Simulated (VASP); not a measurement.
# KLuS2 (R-3m) in VASP: a series of runs, part 3 of 3

VASP 6.6.1.

### Step 6. Electric field gradients, LDA (volume scaled by 1.06)

INCAR reads:

```
SYSTEM = KLuS2
PREC = Accurate
ENCUT = 520
EDIFF = 1E-8
ISMEAR = -1
SIGMA = 0.01
LREAL = .FALSE.
LASPH = .TRUE.
NELM = 60
ALGO = Normal
ISIF = 2
LWAVE = .FALSE.
LCHARG = .FALSE.
GGA = CA
LEFG = .TRUE.
NBANDS = 31
```

KPOINTS reads:

```
Automatic mesh
0
G
  7 7 7
  0 0 0
```

POSCAR reads:

```
KLuS2
1.0
    2.0132267719      1.1623370187      7.4333139477
   -2.0132267719      1.1623370187      7.4333139477
    0.0000000000     -2.3246740373      7.4333139477
K Lu S
1 1 2
Direct
    0.0000000000      0.0000000000      0.0000000000
    0.5000000000      0.5000000000      0.5000000000
    0.2336900000      0.2336900000      0.2336900000
    0.7663100000      0.7663100000      0.7663100000
```

Potentials or basis: VASP PAW PBE potentials, release 64 (K_sv, Lu, S).

Command:

```bash
$ cat potpaw_PBE.64/K_sv/POTCAR potpaw_PBE.64/Lu/POTCAR potpaw_PBE.64/S/POTCAR > POTCAR
$ mpirun -np 1 vasp_std > vasp.out
```

OUTCAR:

```text
SYSTEM = KLuS2
   PREC = Accurate
   ENCUT = 520
   EDIFF = 1E-8
   ISMEAR = -1
   LREAL = .FALSE.
   LASPH = .TRUE.
   NELM = 60
   ISIF = 2
   GGA = CA

 ion  position               nearest neighbor table
   1  0.000  0.000  0.000-   4 3.22   3 3.22   4 3.22   4 3.22   3 3.22   3 3.22
   2  0.500  0.500  0.500-   3 2.76   4 2.76   3 2.76   3 2.76   4 2.76   4 2.76
   3  0.234  0.234  0.234-   2 2.76   2 2.76   2 2.76   1 3.22   1 3.22   1 3.22
   4  0.766  0.766  0.766-   2 2.76   2 2.76   2 2.76   1 3.22   1 3.22   1 3.22

  LATTYP: Found a trigonal (rhomboedric) cell.
 ALAT       =     7.7883416480
 COS(alpha) =     0.8663634051

  Lattice vectors:

 A1 = (   2.0132267719,   1.1623370187,   7.4333139477)
 A2 = (  -2.0132267719,   1.1623370187,   7.4333139477)
 A3 = (   0.0000000000,  -2.3246740373,   7.4333139477)

Analysis of symmetry for initial positions (statically):
=====================================================================
 Subroutine PRICEL returns:
 Original cell was already a primitive cell.

 Routine SETGRP: Setting up the symmetry group for a
 trigonal (rhombohedral) supercell.

 Subroutine GETGRP returns: Found 12 space group operations
 (whereof 12 operations were pure point group operations)
 out of a pool of 12 trial point group operations.

The static configuration has the point symmetry D_3d.

Analysis of symmetry for dynamics (positions and initial velocities):
[... 983 lines left out ...]
     30       7.3675      0.00000
     31       7.9962      0.00000

 [... further k-points ...]

------------------------ aborting loop because EDIFF is reached ----------------------------------------

  FORCE on cell =-STRESS in cart. coord.  units (eV):
  Direction    XX          YY          ZZ          XY          YZ          ZX
  --------------------------------------------------------------------------------------
  -------------------------------------------------------------------------------------
  Total       -4.0315389     -4.0315389     -3.9931931      0.0000000     -0.0000000      0.0000000
  in kB      -61.8903509    -61.8903509    -61.3016836      0.0000000     -0.0000000      0.0000000
  external PRESSURE =     -61.6941285 kB  Pullay stress =       0.0000000 kB

 VOLUME and BASIS-vectors are now :
 -----------------------------------------------------------------------------
  energy-cutoff  :      520.00
  volume of cell :      104.37
      direct lattice vectors                 reciprocal lattice vectors
     2.013226772  1.162337019  7.433313948     0.248357516  0.143389279  0.044843166
    -2.013226772  1.162337019  7.433313948    -0.248357516  0.143389279  0.044843166
     0.000000000 -2.324674037  7.433313948     0.000000000 -0.286778557  0.044843166

 POSITION                                       TOTAL-FORCE (eV/Angst)
 -----------------------------------------------------------------------------------
      0.00000      0.00000      0.00000         0.000000     -0.000000      0.000000
      0.00000      0.00000     11.14997        -0.000000     -0.000000      0.000000
      0.00000      0.00000      5.21127         0.000000     -0.000000     -0.532529
      0.00000      0.00000     17.08867         0.000000      0.000000      0.532529
 -----------------------------------------------------------------------------------
    total drift:                                0.000000      0.000000     -0.000000

  FREE ENERGIE OF THE ION-ELECTRON SYSTEM (eV)
  ---------------------------------------------------
  free  energy   TOTEN  =       -23.2510100557 eV

  energy  without entropy=      -23.2510100557  energy(sigma->0) =      -23.25101006

 Electric field gradients (V/A^2)
---------------------------------------------------------------------
 ion       V_xx      V_yy      V_zz      V_xy      V_xz      V_yz
---------------------------------------------------------------------
   1       9.125     9.125   -18.250    -0.000    -0.000    -0.000
   2     -14.693   -14.693    29.386    -0.000     0.000    -0.000
   3       1.210     1.210    -2.419     0.000     0.000    -0.000
   4       1.210     1.210    -2.419    -0.000    -0.000    -0.000
---------------------------------------------------------------------

 Electric field gradients after diagonalization (V/A^2)
 (convention: |V_zz| > |V_xx| > |V_yy|)
----------------------------------------------------------------------
 ion       V_xx      V_yy      V_zz     asymmetry (V_yy - V_xx)/ V_zz
----------------------------------------------------------------------
   1       9.125     9.125   -18.250       0.000
   2     -14.693   -14.693    29.386       0.000
   3       1.210     1.210    -2.419       0.000
   4       1.210     1.210    -2.419       0.000
----------------------------------------------------------------------

           NMR quadrupolar parameters

 Cq : quadrupolar parameter    Cq=e*Q*V_zz/h
 eta: asymmetry parameters     (V_yy - V_xx)/ V_zz
 Q  : nuclear electric quadrupole moment in mb (millibarn)
----------------------------------------------------------------------
 ion       Cq(MHz)       eta       Q (mb)
----------------------------------------------------------------------
   1      -0.044       0.000       1.000
   2       0.071       0.000       1.000
   3      -0.006       0.000       1.000
   4      -0.006       0.000       1.000
----------------------------------------------------------------------
```

stdout:

```text
POSCAR found type information on POSCAR K LuS
 POSCAR found :  3 types and       4 ions
 scaLAPACK will be used
 -----------------------------------------------------------------------------
|                                                                             |
|                                                                             |
|     You enforced a specific xc type in the INCAR file but a different       |
|     I HOPE YOU KNOW WHAT YOU ARE DOING!                                     |
|                                                                             |
 -----------------------------------------------------------------------------

 LDA part: xc-table for (Slater(with rela. corr.)+CA(PZ))
 , standard interpolation
 POSCAR, INCAR and KPOINTS ok, starting setup
 FFT: planning ... GRIDC
 FFT: planning ... GRID_SOFT
 FFT: planning ... GRID
 WAVECAR not read
 entering main loop
ion   1

ion   2

ion   3

ion   4
```

Wall time 11 min (1 thread of Oxide Virtual Turin-like, shared host); peak memory 0.43 GiB.

What came out:

- Free energy: -23.2510 eV
- Pressure: -6.2 GPa
- Largest force: 0.533 eV/Å
- Band gap on the k mesh: 2.22 eV, indirect (least direct gap 3.00 eV)

Forces in eV/Å, atoms in the order of the input:
```
K    0.000  0.000  0.000
Lu   0.000  0.000  0.000
S    0.000  0.000 -0.533
S    0.000  0.000  0.533
```

Electric field gradients, principal values (V/Å²):
```
atom    least   middle  greatest (by size)
 1 K    9.125    9.125             -18.250
2 Lu  -14.693  -14.693              29.386
 3 S    1.210    1.210              -2.419
 4 S    1.210    1.210              -2.419
```

Caveat: without QUAD_EFG the Cq values of the log hold for a quadrupole moment of 1 mb, not for the nuclei; the PAW data sets were made with another functional, which shifts forces and pressure a little; spin-orbit coupling is left out, which moves the levels of the heavy elements.

### Step 7. Overview

| cell | gap on the mesh (eV) | pressure (GPa) | largest force (eV/Å) |
| --- | --- | --- | --- |
| a = 7.483 Å, angles 30.0°, 4 atoms | 1.96 | 0.1 | 0.09 |
| a = 7.587 Å, angles 30.0°, 4 atoms | 2.06 | -2.5 | 0.15 |
| a = 7.689 Å, angles 30.0°, 4 atoms | 2.15 | -4.5 | 0.35 |
| a = 7.788 Å, angles 30.0°, 4 atoms | 2.22 | -6.2 | 0.53 |

Alike in all rows: task electric field gradients; level LDA; potentials or basis VASP PAW PBE potentials, release 64 (K_sv, Lu, S); no spin polarisation; k mesh 7 × 7 × 7; cutoff (eV) 520; smearing fermi-dirac 0.01 eV.

Caveats: the PAW data sets were made with another functional, which shifts forces and pressure a little; spin-orbit coupling is left out, which moves the levels of the heavy elements.

Total energies depend on the potentials used, so only differences within one code and one set of settings carry meaning.
